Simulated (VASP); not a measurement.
**Which native defect does DyMg3 form most easily?**

Aim: formation energies of the vacancies and antisites of DyMg3, in the two limits of its composition. The start is a cell from a database of measured crystal structures.

Main program and level: VASP 6.6.1; PBEsol, 4f electrons in the core; plane waves and PAW (Dy_3, Mg), in the first sound run; inputs show where later runs differ.

This is a report of a sequence of runs, with most program output left out.

## 1. The host crystal

It takes space group Fm-3m (No. 225, cubic). Conventional cell: a = 7.267 Å, b = 7.267 Å, c = 7.267 Å, α = 90.00°, β = 90.00°, γ = 90.00°. Dy has 8 Mg at 3.15 Å nearest. Nearest to Mg lie 4 Dy at 3.15 Å and 4 Mg at 3.15 Å. Mg has 8 Mg at 3.15 Å nearest. Farther neighbours are not listed.

## 2. The host at zero pressure

First cell and atoms are relaxed at a raised cutoff, so that later runs start from this functional's own cell.

INCAR

```
SYSTEM = DyMg3
PREC = Accurate
ENCUT = 350
EDIFF = 1E-06
NELM = 120
ISMEAR = 1
SIGMA = 0.15
LREAL = .FALSE.
ALGO = Normal
GGA = PS
NBANDS = 13
LORBIT = 11
LWAVE = .FALSE.
LCHARG = .FALSE.
KPAR = 8
IBRION = 2
NSW = 40
ISIF = 3
EDIFFG = -0.02
POTIM = 0.4
```

POSCAR

```
DyMg3
1.0
    0.0000000000      3.6335000000      3.6335000000
    3.6335000000      0.0000000000      3.6335000000
    3.6335000000      3.6335000000      0.0000000000
Dy Mg
1 3
Direct
    0.0000000000      0.0000000000      0.0000000000
    0.7500000000      0.7500000000      0.7500000000
    0.2500000000      0.2500000000      0.2500000000
    0.5000000000      0.5000000000      0.5000000000
```

KPOINTS

```
Automatic mesh
0
Gamma
6 6 6
0 0 0
```

Potentials, in the order of the species: Dy_3 and Mg (PBE family, release 64).

Launch:

```sh
$ mpirun -np 8 vasp_std
```

It took 7 s on 8 MPI ranks of AMD EPYC 7R43, shared host; peak memory 1.3 GiB; 50 s of CPU time.

The data set Dy_3 holds the 4f electrons frozen in the core, so no f bands or f moments appear. This run has no spin polarisation. Its electron count is odd, so without a moment it is a metal by construction. The k-mesh is coarse for a metal. The PAW data sets were made with PBE, which is usual practice but a small mismatch for other functionals. The run keeps the 48 symmetry operations of its start, so it cannot find a distortion of lower symmetry.

Relaxation path:

| step | energy less that of the first step (eV) | largest force (eV/Å) | pressure (GPa) | volume (Å³) |
| --- | --- | --- | --- | --- |
| 1 | 0.0000 | 0.0000 | -0.48 | 95.94 |
| 2 | -0.0015 | 0.0000 | -0.12 | 95.14 |

| conventional cell, symmetrised | before | after | change |
| --- | --- | --- | --- |
| a (Å) | 7.267 | 7.247 | -0.3 % |
| b (Å) | 7.267 | 7.247 | -0.3 % |
| c (Å) | 7.267 | 7.247 | -0.3 % |
| volume (Å³/atom) | 23.99 | 23.79 | -0.8 % |

Final coordinates:

```cif
data_structure
_symmetry_space_group_name_H-M 'P 1'
_symmetry_Int_Tables_number 1
_cell_length_a 5.1243
_cell_length_b 5.1243
_cell_length_c 5.1243
_cell_angle_alpha 60.000
_cell_angle_beta 60.000
_cell_angle_gamma 60.000
_cell_volume 95.14
loop_
_atom_site_label
_atom_site_type_symbol
_atom_site_fract_x
_atom_site_fract_y
_atom_site_fract_z
_atom_site_occupancy
Dy1 Dy 0.00000 0.00000 0.00000 1
Mg2 Mg 0.75000 0.75000 0.75000 1
Mg3 Mg 0.25000 0.25000 0.25000 1
Mg4 Mg 0.50000 0.50000 0.50000 1
```

This step gave:

| Property | Result |
| --- | --- |
| electronic cycles | 17 |
| electrons | 15 |
| free energy (TOTEN) | -10.44 eV |
| energy at zero smearing | -10.44 eV |
| Fermi energy | 2.844 eV |
| metallic | yes |

The run ended after 2 ionic steps, 0.002 eV below its first step, once forces and stress met EDIFFG = -0.02.

## 3. The supercell without the defect

System of this step: DyMg3. Symmetry: Fm-3m, No. 225, cubic system. Conventional cell: a = 7.247 Å, b = 7.247 Å, c = 7.247 Å, α = 90.00°, β = 90.00°, γ = 90.00°. Nearest to Dy lie 8 Mg at 3.14 Å. Nearest to Mg lie 4 Dy at 3.14 Å and 4 Mg at 3.14 Å. Mg has 8 Mg at 3.14 Å nearest. Farther neighbours are not listed.

The same cell, mesh and cutoff without the defect give the energy to subtract and, in a gapped host, the band edges to count from, so that most errors cancel.

INCAR

```
SYSTEM = DyMg3
PREC = Normal
ENCUT = 300
EDIFF = 1E-05
NELM = 120
ISMEAR = 1
SIGMA = 0.2
LREAL = Auto
ALGO = Fast
GGA = PS
LORBIT = 11
LWAVE = .FALSE.
LCHARG = .FALSE.
KPAR = 4
NCORE = 2
```

POSCAR

```
DyMg3
1.0
    0.0000000000      7.2468013818      7.2468013818
    7.2468013818      0.0000000000      7.2468013818
    7.2468013818      7.2468013818      0.0000000000
Dy Mg
8 24
Direct
    0.0000000000      0.0000000000      0.0000000000
    0.0000000000      0.0000000000      0.5000000000
    0.0000000000      0.5000000000      0.0000000000
    0.0000000000      0.5000000000      0.5000000000
    0.5000000000      0.0000000000      0.0000000000
    0.5000000000      0.0000000000      0.5000000000
    0.5000000000      0.5000000000      0.0000000000
    0.5000000000      0.5000000000      0.5000000000
    0.3750000000      0.3750000000      0.3750000000
    0.3750000000      0.3750000000      0.8750000000
    0.3750000000      0.8750000000      0.3750000000
    0.3750000000      0.8750000000      0.8750000000
    0.8750000000      0.3750000000      0.3750000000
    0.8750000000      0.3750000000      0.8750000000
    0.8750000000      0.8750000000      0.3750000000
    0.8750000000      0.8750000000      0.8750000000
    0.1250000000      0.1250000000      0.1250000000
    0.1250000000      0.1250000000      0.6250000000
    0.1250000000      0.6250000000      0.1250000000
    0.1250000000      0.6250000000      0.6250000000
    0.6250000000      0.1250000000      0.1250000000
    0.6250000000      0.1250000000      0.6250000000
    0.6250000000      0.6250000000      0.1250000000
    0.6250000000      0.6250000000      0.6250000000
    0.2500000000      0.2500000000      0.2500000000
    0.2500000000      0.2500000000      0.7500000000
    0.2500000000      0.7500000000      0.2500000000
    0.2500000000      0.7500000000      0.7500000000
    0.7500000000      0.2500000000      0.2500000000
    0.7500000000      0.2500000000      0.7500000000
    0.7500000000      0.7500000000      0.2500000000
    0.7500000000      0.7500000000      0.7500000000
```

KPOINTS

```
Automatic mesh
0
Gamma
3 3 3
0 0 0
```

Launch:

```sh
$ mpirun -np 8 vasp_std
```

Wall time 22 s (8 MPI ranks); peak memory 1.9 GiB.

This step gave:

```
electronic cycles       : 14
electrons               : 120
free energy (TOTEN)     : -83.4999 eV
energy at zero smearing : -83.5017 eV
Fermi energy            : 2.845 eV
```

The host is treated as a metal, as its relaxation found a gap under 0.3 eV or none, and only the neutral defect is run.

## 4. Reference Dy

This step: PBEsol, 4f electrons in the core; plane waves and PAW (Dy_3) (VASP 6.6.1).

System of this step: Dy. Symmetry: P6_3/mmc, No. 194, hexagonal system. Conventional cell: a = 3.590 Å, b = 3.590 Å, c = 5.647 Å, α = 90.00°, β = 90.00°, γ = 120.00°. Nearest to Dy lie 12 Dy at 3.50 to 3.59 Å.

The reference for Dy is its crystal, relaxed at the cutoff of the large cell.

INCAR

```
SYSTEM = Dy
PREC = Normal
ENCUT = 300
EDIFF = 1E-05
NELM = 120
ISMEAR = 1
SIGMA = 0.1
LREAL = Auto
ALGO = Fast
GGA = PS
NBANDS = 15
LORBIT = 11
LWAVE = .FALSE.
LCHARG = .FALSE.
KPAR = 8
IBRION = 2
NSW = 25
ISIF = 3
EDIFFG = -0.02
POTIM = 0.4
```

POSCAR

```
Dy
1.0
    3.5900000000      0.0000000000      0.0000000000
   -1.7950000000      3.1090311996      0.0000000000
    0.0000000000      0.0000000000      5.6470700000
Dy
2
Direct
    0.0000000000      0.0000000000      0.0000000000
    0.3333333333      0.6666666667      0.5000000000
```

KPOINTS

```
Automatic mesh
0
Gamma
9 9 5
0 0 0
```

The projector-augmented-wave data sets are Dy_3 (PBE family, release 64).

Launch:

```sh
$ mpirun -np 8 vasp_std
```

Wall time 9.8 s (8 MPI ranks); peak memory 0.79 GiB; 72 s of CPU time.

The run keeps the 24 symmetry operations of its start, so it cannot find a distortion of lower symmetry.

Relaxation path:

| step | energy less that of the first step (eV) | largest force (eV/Å) | pressure (GPa) | volume (Å³) |
| --- | --- | --- | --- | --- |
| 1 | 0.0000 | 0.0000 | -2.16 | 63.03 |
| 2 | -0.0235 | 0.0000 | -0.19 | 59.98 |
| 3 | -0.0237 | 0.0000 | -0.02 | 59.75 |
| 4 | -0.0237 | 0.0000 | 0.00 | 59.69 |
| 5 | -0.0237 | 0.0000 | 0.04 | 59.62 |
| 6 | -0.0238 | 0.0000 | 0.05 | 59.61 |
| 7 | -0.0238 | 0.0000 | 0.06 | 59.59 |

| conventional cell, symmetrised | before | after | change |
| --- | --- | --- | --- |
| a (Å) | 3.590 | 3.520 | -1.9 % |
| b (Å) | 3.590 | 3.520 | -1.9 % |
| c (Å) | 5.647 | 5.552 | -1.7 % |
| volume (Å³/atom) | 31.51 | 29.80 | -5.4 % |

Final coordinates:

```
Dy
1.0
     3.52045    0.00000    0.00000
    -1.76023    3.04880    0.00000
     0.00000    0.00000    5.55235
Dy
2
Direct
  0.00000 0.00000 0.00000
  0.33333 0.66667 0.50000
```

Numbers from this step:

* electronic cycles: 41
* electrons: 18
* free energy (TOTEN): -9.934 eV
* energy at zero smearing: -9.936 eV
* Fermi energy: 3.283 eV

The run ended after 7 ionic steps, 0.024 eV below its first step, once forces and stress met EDIFFG = -0.02.

Energy at zero smearing: -9.93580 eV.

## 5. Reference Mg

This step: PBEsol; plane waves and PAW (Mg) (VASP 6.6.1).

System of this step: Mg. The structure is hexagonal, space group P6_3/mmc (No. 194). Conventional cell: a = 3.210 Å, b = 3.210 Å, c = 5.213 Å, α = 90.00°, β = 90.00°, γ = 120.00°. Nearest to Mg lie 12 Mg at 3.20 to 3.21 Å.

The reference for Mg is its crystal, relaxed at the cutoff of the large cell.

Changes to INCAR since step 4:

```diff
@@ -1,2 +1,2 @@
-SYSTEM = Dy
+SYSTEM = Mg
 PREC = Normal
@@ -10,3 +10,3 @@
 GGA = PS
-NBANDS = 15
+NBANDS = 8
 LORBIT = 11
```

POSCAR

```
Mg
1.0
    3.2100000000      0.0000000000      0.0000000000
   -1.6050000000      2.7799415461      0.0000000000
    0.0000000000      0.0000000000      5.2130400000
Mg
2
Direct
    0.0000000000      0.0000000000      0.0000000000
    0.3333333333      0.6666666667      0.5000000000
```

KPOINTS

```
Automatic mesh
0
Gamma
10 10 5
0 0 0
```

PAW data sets: Mg (PBE family, release 64).

Launch:

```sh
$ mpirun -np 8 vasp_std
```

It took 4.2 s on 8 MPI ranks; peak memory 0.63 GiB; 27 s of CPU time.

Step by step:

| step | energy less that of the first step (eV) | largest force (eV/Å) | pressure (GPa) | volume (Å³) |
| --- | --- | --- | --- | --- |
| 1 | 0.0000 | 0.0000 | -1.16 | 46.52 |
| 2 | -0.0062 | 0.0000 | -0.49 | 45.61 |
| 3 | -0.0086 | 0.0000 | 0.45 | 44.52 |
| 4 | -0.0110 | 0.0000 | 0.61 | 44.35 |
| 5 | -0.0110 | 0.0000 | 0.61 | 44.35 |
| 6 | -0.0123 | 0.0000 | 0.13 | 44.89 |

| conventional cell, symmetrised | before | after | change |
| --- | --- | --- | --- |
| a (Å) | 3.210 | 3.140 | -2.2 % |
| b (Å) | 3.210 | 3.140 | -2.2 % |
| c (Å) | 5.213 | 5.258 | +0.9 % |
| volume (Å³/atom) | 23.26 | 22.44 | -3.5 % |

Final coordinates:

```
Mg
1.0
     3.13987    0.00000    0.00000
    -1.56994    2.71921    0.00000
     0.00000    0.00000    5.25755
Mg
2
Direct
  0.00000 0.00000 0.00000
  0.33333 0.66667 0.50000
```

This step gave:

| Quantity | Value |
| --- | --- |
| electronic cycles | 27 |
| electrons | 4 |
| free energy (TOTEN) | -3.442 eV |
| energy at zero smearing | -3.442 eV |
| Fermi energy | 2.751 eV |

The run ended after 6 ionic steps, 0.012 eV below its first step, once forces and stress met EDIFFG = -0.02.

Energy at zero smearing: -3.44165 eV.

## 6. The defect cell, 31 atoms, defect Mg vacancy

This step: PBEsol, 4f electrons in the core; plane waves and PAW (Dy_3, Mg) (VASP 6.6.1).

System of this step: Dy8Mg23. The cell holds 31 atoms: 8 Dy and 23 Mg. Its edges and angles: a = 10.249 Å, b = 10.249 Å, c = 10.249 Å, α = 60.0°, β = 60.0°, γ = 60.0°. It derives from DyMg3. Nearest the centre at fractional (0.375, 0.375, 0.375): Dy4 at 3.14 Å, Dy6 at 3.14 Å, Dy7 at 3.14 Å, Mg24 at 3.14 Å, Mg26 at 3.14 Å, Mg28 at 3.14 Å, Mg25 at 3.14 Å, Dy8 at 3.14 Å.

The host is treated as a metal, since its gap is under 0.3 eV or closed. The run keeps 24 symmetry operations, which cuts the number of k-points but bars distortions that break them. The atoms relax at the host's fixed cell.

INCAR

```
SYSTEM = Dy8Mg23
PREC = Normal
ENCUT = 300
EDIFF = 1E-05
NELM = 120
ISMEAR = 1
SIGMA = 0.2
LREAL = Auto
ALGO = Fast
GGA = PS
LORBIT = 11
LWAVE = .FALSE.
LCHARG = .TRUE.
KPAR = 4
NCORE = 2
IBRION = 2
NSW = 50
ISIF = 2
EDIFFG = -0.03
POTIM = 0.4
MAXMIX = 40
ISYM = 2
```

POSCAR

```
Dy8Mg23
1.0
    0.0000000000      7.2468013818      7.2468013818
    7.2468013818      0.0000000000      7.2468013818
    7.2468013818      7.2468013818      0.0000000000
Dy Mg
8 23
Direct
    0.0000000000      0.0000000000      0.0000000000
    0.0000000000      0.0000000000      0.5000000000
    0.0000000000      0.5000000000      0.0000000000
    0.0000000000      0.5000000000      0.5000000000
    0.5000000000      0.0000000000      0.0000000000
    0.5000000000      0.0000000000      0.5000000000
    0.5000000000      0.5000000000      0.0000000000
    0.5000000000      0.5000000000      0.5000000000
    0.3750000000      0.3750000000      0.8750000000
    0.3750000000      0.8750000000      0.3750000000
    0.3750000000      0.8750000000      0.8750000000
    0.8750000000      0.3750000000      0.3750000000
    0.8750000000      0.3750000000      0.8750000000
    0.8750000000      0.8750000000      0.3750000000
    0.8750000000      0.8750000000      0.8750000000
    0.1250000000      0.1250000000      0.1250000000
    0.1250000000      0.1250000000      0.6250000000
    0.1250000000      0.6250000000      0.1250000000
    0.1250000000      0.6250000000      0.6250000000
    0.6250000000      0.1250000000      0.1250000000
    0.6250000000      0.1250000000      0.6250000000
    0.6250000000      0.6250000000      0.1250000000
    0.6250000000      0.6250000000      0.6250000000
    0.2500000000      0.2500000000      0.2500000000
    0.2500000000      0.2500000000      0.7500000000
    0.2500000000      0.7500000000      0.2500000000
    0.2500000000      0.7500000000      0.7500000000
    0.7500000000      0.2500000000      0.2500000000
    0.7500000000      0.2500000000      0.7500000000
    0.7500000000      0.7500000000      0.2500000000
    0.7500000000      0.7500000000      0.7500000000
```

KPOINTS

```
Automatic mesh
0
Gamma
3 3 3
0 0 0
```

Potentials, in the order of the species: Dy_3 and Mg (PBE family, release 64).

Launch:

```sh
$ mpirun -np 8 vasp_std
```

Elapsed: 2.8 min, on 8 MPI ranks; peak memory 2 GiB; 22 min of CPU time.

Relaxation path:

| step | energy less that of the first step (eV) | largest force (eV/Å) |
| --- | --- | --- |
| 1 | 0.0000 | 0.3038 |
| 2 | -0.0174 | 0.2752 |
| 3 | -0.0616 | 0.2074 |
| 4 | -0.1146 | 0.1116 |
| 5 | -0.0869 | 0.2574 |
| 6 | -0.1246 | 0.1649 |
| 7 | -0.1513 | 0.0955 |
| 8 | -0.1586 | 0.0777 |
| 9 | -0.1671 | 0.0580 |
| 10 | -0.1727 | 0.0335 |
| 11 | -0.1735 | 0.0278 |

The atoms that moved most (Å):

| atom | dx | dy | dz | length |
| --- | --- | --- | --- | --- |
| Dy4 | -0.139 | 0.139 | 0.139 | 0.240 |
| Dy6 | 0.139 | -0.139 | 0.139 | 0.240 |
| Dy7 | 0.139 | 0.139 | -0.139 | 0.240 |
| Dy8 | -0.139 | -0.139 | -0.139 | 0.240 |
| Mg21 | 0.000 | 0.079 | 0.000 | 0.079 |
| Mg22 | 0.000 | 0.000 | 0.079 | 0.079 |
| Mg19 | 0.079 | 0.000 | 0.000 | 0.079 |
| Mg17 | 0.000 | 0.000 | -0.079 | 0.079 |

The relaxed structure:

```xyz
31
Lattice="0.0000 7.2468 7.2468 7.2468 0.0000 7.2468 7.2468 7.2468 0.0000" Properties=species:S:1:pos:R:3 pbc="T T T"
Dy    0.0346    0.0346    0.0346
Dy    3.5888    3.5888    0.0346
Dy    3.5888    0.0346    3.5888
Dy    7.1080    3.7622    3.7622
Dy    0.0346    3.5888    3.5888
Dy    3.7622    7.1080    3.7622
Dy    3.7622    3.7622    7.1080
Dy    7.1080    7.1080    7.1080
Mg    9.0585    9.0585    5.5000
Mg    9.0585    5.5000    9.0585
Mg   12.6170    9.0585    9.0585
Mg    5.5000    9.0585    9.0585
Mg    9.0585   12.6170    9.0585
Mg    9.0585    9.0585   12.6170
Mg   12.6819   12.6819   12.6819
Mg    1.8117    1.8117    1.8117
Mg    5.4351    5.4351    1.7322
Mg    5.4351    1.7322    5.4351
Mg    9.1380    5.4351    5.4351
Mg    1.7322    5.4351    5.4351
Mg    5.4351    9.1380    5.4351
Mg    5.4351    5.4351    9.1380
Mg    9.0585    9.0585    9.0585
Mg    3.6330    3.6330    3.6330
Mg    7.2372    7.2372    3.6330
Mg    7.2372    3.6330    7.2372
Mg   10.8668    7.2502    7.2502
Mg    3.6330    7.2372    7.2372
Mg    7.2502   10.8668    7.2502
Mg    7.2502    7.2502   10.8668
Mg   10.8668   10.8668   10.8668
```

This step gave:

```yaml
electronic_cycles: 125
electrons: 118
free_energy_toten: -80.5383 eV
energy_at_zero_smearing: -80.5255 eV
fermi_energy: 2.658 eV
```

Valence density in the ac plane at fractional y = 0.375, through the centre, with atoms of Mg within 0.45 Å of it. It is the smooth field of the valence electrons, not physical close to the nuclei.

Values in e/Å³, 13 rows by 16 columns, each cell a mean:
```
0.15 0.19 0.13 0.11 0.09 0.07 0.08 0.10 0.12 0.14 0.11 0.10 0.09 0.07 0.09 0.11
0.10 0.10 0.09 0.10 0.10 0.05 0.03 0.08 0.10 0.09 0.09 0.10 0.09 0.04 0.04 0.08
0.10 0.10 0.09 0.10 0.10 0.09 0.07 0.08 0.10 0.10 0.09 0.09 0.10 0.09 0.06 0.08
0.10 0.10 0.10 0.10 0.10 0.10 0.10 0.10 0.10 0.10 0.09 0.09 0.09 0.10 0.10 0.10
0.14 0.11 0.10 0.09 0.09 0.10 0.11 0.14 0.12 0.09 0.09 0.09 0.09 0.09 0.09 0.11
0.37 0.34 0.13 0.08 0.07 0.07 0.10 0.27 0.41 0.19 0.10 0.09 0.10 0.10 0.09 0.14
0.25 0.43 0.21 0.07 0.05 0.04 0.06 0.14 0.39 0.33 0.13 0.10 0.10 0.09 0.10 0.11
0.11 0.13 0.12 0.07 0.04 0.03 0.03 0.05 0.09 0.13 0.11 0.10 0.08 0.04 0.05 0.09
0.10 0.10 0.10 0.08 0.05 0.04 0.03 0.04 0.06 0.08 0.10 0.10 0.10 0.07 0.04 0.08
0.10 0.10 0.10 0.09 0.08 0.06 0.04 0.04 0.06 0.08 0.09 0.10 0.10 0.10 0.10 0.10
0.11 0.09 0.09 0.10 0.10 0.09 0.08 0.11 0.10 0.09 0.10 0.10 0.10 0.09 0.10 0.11
0.28 0.16 0.10 0.10 0.10 0.10 0.11 0.27 0.41 0.20 0.10 0.10 0.10 0.09 0.10 0.19
0.43 0.37 0.14 0.10 0.10 0.10 0.10 0.17 0.40 0.32 0.13 0.10 0.10 0.10 0.10 0.17
```
Columns run along a (10.2 Å), rows up along c (10.2 Å). Atoms in or near the plane, at fractional coordinates: Mg at (0.38, 0.87), Mg at (0.87, 0.38), Mg at (0.87, 0.87).

The run ended after 11 ionic steps, 0.174 eV below its first step, once the forces on the free atoms met EDIFFG = -0.03.

The 8 first neighbours (Dy and Mg) lie 3.14 Å from the site in the perfect crystal and 3.01 Å on average after the relaxation (-4.1 %, spread from 2.90 to 3.12 Å).

## 7. This defect's formation energies, 31 atoms, defect vacancy, element Mg

This step: point defect, PBEsol; plane waves and PAW (VASP 6.6.1).

Derived from the runs above.

This step gave:

```yaml
formation_energy_of_the_neutral_defect: 1.255 eV
host_formation_enthalpy: -0.07683 eV/atom
```

Formation energy:

| formation energy (eV) | largest move (Å) |
| --- | --- |
| 1.255 | 0.2403 |

The formation energy is the energy of the relaxed defect cell less that of the perfect cell, with each removed atom booked to its reference and each added atom taken from it.

References, in eV an atom: Dy -4.968 (crystal P6_3/mmc) and Mg -1.721 (crystal P6_3/mmc). They were run at the supercell's cutoff and functional, without U, and count each element from its own phase.

(Continued in part 2 of 2.)

[Lines on the potential files, build, host, timing and source positions are cut from VASP's logs without a mark.]

[Logs are printed without paths, hosts, clocks, repeated set-up lines and the standing remarks that a program may print on its own settings, such as how far it seeks lower states.]

[Hosts, paths, dates, database ids (printed as entryN), source tags and the programs' standing remarks are cut or masked in the printed files.]

[Runs that stopped without an error message from VASP are left out.]

[In band tables of VASP the shares of atoms and orbitals are scaled to a sum of 1 inside the atoms' spheres.]
